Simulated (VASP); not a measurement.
# GdMg (Pm-3m) in VASP: notebook

The runs below take GdMg through single point, with RPBE+D3(BJ).

All numbers are computed with VASP 6.6.1; they aren't measurements. Logs are shortened: lines on timing, memory, paths and dates and some standing lists are left out, and cuts for length are marked.

## Step 1: The cell of the first run

It takes space group Pm-3m (No. 221, cubic). The conventional cell has a = 3.327 Å, b = 3.327 Å, c = 3.327 Å, α = 90.00°, β = 90.00°, γ = 90.00°. Gd (site symmetry m-3m) has 8 Mg at 2.88 Å and 6 Gd at 3.33 Å within 3.8 Å. Within 3.8 Å of Mg (site symmetry m-3m) lie 8 Gd at 2.88 Å and 6 Mg at 3.33 Å.

## Step 2: Single point, RPBE+D3(BJ), collinear spin, ferromagnetic start

The input, INCAR:

```
SYSTEM = GdMg
PREC = Accurate ; ENCUT = 600
EDIFF = 1E-6 ; ISMEAR = -1
SIGMA = 0.05 ; LREAL = .False.
LASPH = .True. ; NELM = 200
ALGO = Normal ; ISIF = 2
LWAVE = .False. ; LCHARG = .False.
ISPIN = 2 ; MAGMOM = 7 0
LORBIT = 11 ; LMAXMIX = 6
GGA = RP ; IVDW = 12
NBANDS = 21 ; GGA_COMPAT = .False.
```

The input, KPOINTS:

```
regular mesh
0
Gamma
  9 9 9
  0 0 0
```

The input, POSCAR:

```
GdMg
1.0
    3.3270389234      0.0000000000      0.0000000000
    0.0000000000      3.3270389234      0.0000000000
    0.0000000000      0.0000000000      3.3270389234
Gd Mg
1 1
Direct
    0.0000000000      0.0000000000      0.0000000000
    0.5000000000      0.5000000000      0.5000000000
```

Potentials or basis: VASP PAW PBE potentials, release 64 (Gd, Mg).

The run is started by

```sh
$ cat potpaw_PBE.64/Gd/POTCAR potpaw_PBE.64/Mg/POTCAR > POTCAR
$ mpirun -np 1 vasp_std > vasp.out
```

OUTCAR:

```text
SYSTEM = GdMg
   PREC = Accurate
   ENCUT = 600
   EDIFF = 1E-6
   ISMEAR = -1
   LREAL = .False.
   LASPH = .True.
   NELM = 200
   ISIF = 2
   ISPIN = 2
   LORBIT = 11
   GGA = RP
   IVDW = 12
 IVDW          = 12

 ion  position               nearest neighbor table
   1  0.000  0.000  0.000-   2 2.88   2 2.88   2 2.88   2 2.88   2 2.88   2 2.88   2 2.88   2 2.88

   2  0.500  0.500  0.500-   1 2.88   1 2.88   1 2.88   1 2.88   1 2.88   1 2.88   1 2.88   1 2.88

  LATTYP: Found a simple cubic cell.
 ALAT       =     3.3270389234

  Lattice vectors:

 A1 = (   3.3270389234,   0.0000000000,   0.0000000000)
 A2 = (   0.0000000000,   3.3270389234,   0.0000000000)
 A3 = (   0.0000000000,   0.0000000000,   3.3270389234)

Analysis of symmetry for initial positions (statically):
=====================================================================
 Subroutine PRICEL returns:
 Original cell was already a primitive cell.

 Routine SETGRP: Setting up the symmetry group for a
 simple cubic supercell.

 Subroutine GETGRP returns: Found 48 space group operations
 (whereof 48 operations were pure point group operations)
 out of a pool of 48 trial point group operations.

The static configuration has the point symmetry O_h .

Analysis of symmetry for dynamics (positions and initial velocities):
=====================================================================
 Subroutine PRICEL returns:
 Original cell was already a primitive cell.

 Routine SETGRP: Setting up the symmetry group for a
 simple cubic supercell.

 Subroutine GETGRP returns: Found 48 space group operations
 (whereof 48 operations were pure point group operations)
 out of a pool of 48 trial point group operations.

The dynamic configuration has the point symmetry O_h .

Analysis of structural, dynamic, and magnetic symmetry:
=====================================================================
 Subroutine PRICEL returns:
 Original cell was already a primitive cell.

 Routine SETGRP: Setting up the symmetry group for a
 simple cubic supercell.

 Subroutine GETGRP returns: Found 48 space group operations
 (whereof 48 operations were pure point group operations)
 out of a pool of 48 trial point group operations.

The overall configuration has the point symmetry O_h .

 Subroutine INISYM returns: Found 48 space group operations
 (whereof 48 operations are pure point group operations),
 and found     1 'primitive' translations

----------------------------------------------------------------------------------------

                                     Primitive cell

  volume of cell :      36.8276

  direct lattice vectors                    reciprocal lattice vectors
     3.327038923  0.000000000  0.000000000     0.300567569  0.000000000  0.000000000
     0.000000000  3.327038923  0.000000000     0.000000000  0.300567569  0.000000000
     0.000000000  0.000000000  3.327038923     0.000000000  0.000000000  0.300567569

  length of vectors
     3.327038923  3.327038923  3.327038923     0.300567569  0.300567569  0.300567569

  position of ions in fractional coordinates (direct lattice)
     0.000000000  0.000000000  0.000000000
     0.500000000  0.500000000  0.500000000

  ion indices of the primitive-cell ions
   primitive index   ion index
                 1           1
                 2           2

----------------------------------------------------------------------------------------

 KPOINTS: regular mesh

Automatic generation of k-mesh.
 Grid dimensions read from file:
 generate k-points for:    9    9    9

 Generating k-lattice:

  Cartesian coordinates                     Fractional coordinates (reciprocal lattice)
     0.033396397  0.000000000  0.000000000     0.111111111  0.000000000  0.000000000
     0.000000000  0.033396397  0.000000000     0.000000000  0.111111111  0.000000000
     0.000000000  0.000000000  0.033396397     0.000000000  0.000000000  0.111111111

  Length of vectors
     0.033396397  0.033396397  0.033396397

  Shift w.r.t. Gamma in fractional coordinates (k-lattice)
     0.000000000  0.000000000  0.000000000

 Subroutine IBZKPT returns following result:
 ===========================================

 Found     35 irreducible k-points:

 Following reciprocal coordinates:
            Coordinates               Weight
  0.000000  0.000000  0.000000      1.000000
  0.111111  0.000000  0.000000      6.000000
  0.222222  0.000000  0.000000      6.000000
  0.333333  0.000000  0.000000      6.000000
  0.444444  0.000000  0.000000      6.000000
  0.111111  0.111111  0.000000     12.000000
[... 16 lines left out ...]
  0.333333  0.333333  0.111111     24.000000
  0.444444  0.333333  0.111111     48.000000
 [... further k-points ...]
   k-points           NKPTS =     35   k-points in BZ     NKDIM =     35   number of bands    NBANDS=     21
   number of dos      NEDOS =    301   number of ions     NIONS =      2
   total plane-waves  NPLWV =  21952
   dimension x,y,z NGX =    28 NGY =   28 NGZ =   28
   dimension x,y,z NGXF=    56 NGYF=   56 NGZF=   56
   ions per type =               1   1
   NGX,Y,Z   is equivalent  to a cutoff of  13.99, 13.99, 13.99 a.u.
   NGXF,Y,Z  is equivalent  to a cutoff of  27.98, 27.98, 27.98 a.u.
 SYSTEM =  GdMg
   PREC   = accura    normal or accurate (medium, high low for compatibility)
   ISTART =      0    job   : 0-new  1-cont  2-samecut
   ICHARG =      2    charge: 1-file 2-atom 10-const
   ISPIN  =      2    spin polarized calculation?
   LNONCOLLINEAR =      F non collinear calculations
   LSORBIT =      F    spin-orbit coupling
   LASPH  =      T    aspherical Exc in radial PAW
   ENCUT  =  600.0 eV  44.10 Ry    6.64 a.u.   6.64  6.64  6.64*2*pi/ulx,y,z
   NELM   =    200;   NELMIN=  2; NELMDL= -5     # of ELM steps
   EDIFF  = 0.1E-05   stopping-criterion for ELM
   LREAL  =      F    real-space projection
   EDIFFG = 0.1E-04   stopping-criterion for IOM
   NSW    =      0    number of steps for IOM
   IBRION =     -1    ionic relax: 0-MD 1-quasi-New 2-CG
   NFREE  =      0    steps in history (QN), initial steepest desc. (CG)
   ISIF   =      2    stress and relaxation
   ISYM   =      2    0-nonsym 1-usesym 2-fastsym
   POTIM  = 0.5000    time-step for ionic-motion
   TEBEG  =    0.0;   TEEND  =   0.0 temperature during run
   PSTRESS=    0.0 pullay stress
   NELECT =      20.0000    total number of electrons
   NUPDOWN=      -1.0000    fix difference up-down
   EMIN   =  10.00;   EMAX   =-10.00  energy-range for DOS
   EFERMI =   0.00;   METHOD = LEGACY
   ISMEAR =    -1;   SIGMA  =   0.05  broadening in eV -4-tet -1-fermi 0-gaus
   EFERMI_NEDOS =   21; number of points for ismear=-14 and -15
   IALGO  =     38    algorithm
   IMIX   =      4    mixing-type and parameters
     AMIX     =   0.40;   BMIX     =  1.00
     AMIX_MAG =   1.60;   BMIX_MAG =  1.00
  volume/ion in A,a.u.               =      18.41       124.26
  Fermi-wavevector in a.u.,A,eV,Ry     =   1.335653  2.524018 24.272368  1.783969
  Thomas-Fermi vector in A             =   2.464340
   LORBIT       =     11    0 simple, 1 ext, 2 COOP (PROOUT), +10 PAW based schemes
   GGA     = RP    functional components
   LHFCALC =     F    Hartree Fock is set to
   AEXX    =    0.0000 exact exchange contribution
   IVDW    =    12    specifies the selected vdW correction
   LEPSILON=     F    determine dielectric tensor
   LRPA    =     F    only Hartree local field effects (RPA)
 spin polarized calculation
  energy-cutoff  :      600.00
  volume of cell :       36.83
 maximum number of plane-waves:      1245
 NGX is ok and might be reduce to    28
   NGX = 13   NGY = 13   NGZ = 13

 number of electron      19.9999994 magnetization       7.2228527

 Free energy of the ion-electron system (eV)
  ---------------------------------------------------
  ext. energy  EPLUGINS =         0.00000000
  ---------------------------------------------------
  free energy    TOTEN  =       -11.29169610 eV

  energy without entropy =      -11.28262420  energy(sigma->0) =      -11.28716015

 E-fermi :   5.1011     XC(G=0): -11.0597

 val. band max:        5.0090860817   @ k =   0.2222   0.1111   0.1111
 cond. band min:       5.1083447846   @ k =   0.3333   0.2222   0.1111
 fundamental gap:      0.0992587028
 Fermi energy:         5.1010595940

 spin component 1

 k-point     1 :       0.0000    0.0000    0.0000
  band No.  band energies     occupation
      1     -39.4972      1.00000
      2     -16.6103      1.00000
      3     -16.6103      1.00000
      4     -16.6103      1.00000
      5      -1.5549      1.00000
      6       0.8794      1.00000
[... 13 lines left out ...]
     20      12.3864      0.00000
     21      17.0475      0.00000
[... 529 lines left out ...]
 k-point    24 :       0.4444    0.3333    0.1111
  band No.  band energies     occupation
      1     -39.3857      1.00000
      2     -17.3458      1.00000
      3     -17.1441      1.00000
      4     -16.5684      1.00000
      5       0.7898      1.00000
      6       0.8257      1.00000
[... 13 lines left out ...]
     20      14.6716      0.00000
     21      16.2345      0.00000

 [... further k-points ...]

 spin component 2

 k-point     1 :       0.0000    0.0000    0.0000
  band No.  band energies     occupation
      1     -36.2798      1.00000
      2     -14.3449      1.00000
      3     -14.3449      1.00000
      4     -14.3449      1.00000
      5      -1.1523      1.00000
      6       4.3889      1.00000
[... 13 lines left out ...]
     20      12.9472      0.00000
     21      17.4587      0.00000
[... 529 lines left out ...]
 k-point    24 :       0.4444    0.3333    0.1111
  band No.  band energies     occupation
      1     -36.1405      1.00000
      2     -15.2209      1.00000
      3     -14.9783      1.00000
      4     -14.2869      1.00000
      5       2.1237      1.00000
      6       4.2321      1.00000
[... 13 lines left out ...]
     20      15.2432      0.00000
     21      17.0020      0.00000

 [... further k-points ...]

------------------------ aborting loop because EDIFF is reached ----------------------------------------

 Edisp (eV)   -7.23105

 E8    (eV) :    -5.2095

  FORCE on cell =-STRESS in cart. coord.  units (eV):
  Direction    XX          YY          ZZ          XY          YZ          ZX
  --------------------------------------------------------------------------------------
  -------------------------------------------------------------------------------------
  Total      -0.20233    -0.20233    -0.20233    -0.00000    -0.00000     0.00000
  in kB      -8.80216    -8.80216    -8.80216    -0.00000    -0.00000     0.00000
  external pressure =       -8.80 kB  Pullay stress =        0.00 kB

 VOLUME and BASIS-vectors are now :
 -----------------------------------------------------------------------------
  energy-cutoff  :      600.00
  volume of cell :       36.83
      direct lattice vectors                 reciprocal lattice vectors
     3.327038923  0.000000000  0.000000000     0.300567569  0.000000000  0.000000000
     0.000000000  3.327038923  0.000000000     0.000000000  0.300567569  0.000000000
     0.000000000  0.000000000  3.327038923     0.000000000  0.000000000  0.300567569

 POSITION                                       TOTAL-FORCE (eV/Angst)
 -----------------------------------------------------------------------------------
      0.00000      0.00000      0.00000         0.000000      0.000000      0.000000
      1.66352      1.66352      1.66352         0.000000      0.000000      0.000000
 -----------------------------------------------------------------------------------
    total drift:                               -0.000000     -0.000000     -0.000000

  FREE ENERGIE OF THE ION-ELECTRON SYSTEM (eV)
  ---------------------------------------------------
  free  energy   TOTEN  =       -18.5227489708 eV

  energy  without entropy=      -18.5136770763  energy(sigma->0) =      -18.51821302

 total charge

# of ion       s       p       d       f       tot
--------------------------------------------------
    1        2.082   5.571   0.845   6.962  15.460
    2        0.295   0.200   0.031   0.000   0.526
--------------------------------------------------
tot          2.377   5.771   0.876   6.962  15.987

 magnetization (x)

# of ion       s       p       d       f       tot
--------------------------------------------------
    1        0.005  -0.072   0.147   6.795   6.876
    2       -0.010  -0.001   0.002   0.000  -0.009
--------------------------------------------------
tot         -0.004  -0.073   0.149   6.795   6.867
```

Wall time 3.3 min (1 thread of Intel Xeon Platinum 8375C at 2.90GHz (Ice Lake), shared host); peak memory 0.24 GiB.

What came out:

```
Free energy                                           : -18.5227 eV
Pressure                                              : -0.9 GPa
Net moment                                            : 7.22 μB per cell
Site moments                                          : Gd +6.88; Mg -0.01 μB
Valence electrons inside the program's atomic spheres : Gd 15.46; Mg 0.53
Dispersion energy per atom                            : -3.616 eV
```

Caveat: three body term missing; the PAW data sets were made with another functional, which shifts forces and pressure a little; spin-orbit coupling is left out, which moves the levels of the heavy elements; without U or exact exchange the f levels are misplaced, which can shift volumes; pairwise dispersion overbinds metals, which lowers pressure and volume. The state reached can hang on the start; a lower one may exist.

## Step 3: Single point, RPBE+D3(BJ), collinear spin, ferromagnetic start

This run uses another cell than the first one, of 27.96 Å³/atom, 1.518 times its volume.

The input, INCAR:

```
  PREC = Accurate
  ENCUT = 600
  EDIFF = 1E-6
  ISMEAR = -1
  SIGMA = 0.05
  LREAL = F
  LASPH = T
  NELM = 200
  ALGO = Normal
  ISIF = 2
  LWAVE = F
  LCHARG = F
  ISPIN = 2
  MAGMOM = 7 0
  LORBIT = 11
  LMAXMIX = 6
  GGA = RP
  IVDW = 12
  NBANDS = 21
  GGA_COMPAT = F
```

The input, KPOINTS:

```
Automatic mesh
0
Gamma
  9 9 9
```

The input, POSCAR:

```
GdMg
1.0
    3.8240000000      0.0000000000      0.0000000000
    0.0000000000      3.8240000000      0.0000000000
    0.0000000000      0.0000000000      3.8240000000
Gd Mg
1 1
Direct
    0.0000000000      0.0000000000      0.0000000000
    0.5000000000      0.5000000000      0.5000000000
```

Potentials or basis: VASP PAW PBE potentials, release 64 (Gd, Mg).

The run is started by

```sh
$ cat potpaw_PBE.64/Gd/POTCAR potpaw_PBE.64/Mg/POTCAR > POTCAR
$ mpirun -np 1 vasp_std > vasp.out
```

Wall time 3.8 min (1 thread of Intel Xeon Platinum 8375C at 2.90GHz (Ice Lake), shared host); peak memory 0.28 GiB.

The run converged. Its results:

```
Free energy                                           : -17.0840 eV
Pressure                                              : -17.0 GPa
Net moment                                            : 7.64 μB per cell
Site moments                                          : Gd +6.95; Mg +0.00 μB
Valence electrons inside the program's atomic spheres : Gd 15.19; Mg 0.37
Dispersion energy per atom                            : -2.036 eV
```

Levels at points of the mesh, in eV from the Fermi level:
Spin up:
```
           k point  band 12  band 13  band 14  band 15  band 16  band 17
(0.00, 0.00, 0.00)    -4.94    -0.76    -0.76     3.41     3.41     3.41
```
Spin down:
```
           k point  band 3  band 4  band 5  band 6  band 7  band 8  band 9  band 10
(0.00, 0.00, 0.00)  -20.35  -20.35   -5.33    0.30    0.30    0.49    0.49     0.49
```

Caveat: three body term missing; the PAW data sets were made with another functional, which shifts forces and pressure a little; spin-orbit coupling is left out, which moves the levels of the heavy elements; without U or exact exchange the f levels are misplaced, which can shift volumes; pairwise dispersion overbinds metals, which lowers pressure and volume. The state reached can hang on the start; a lower one may exist.
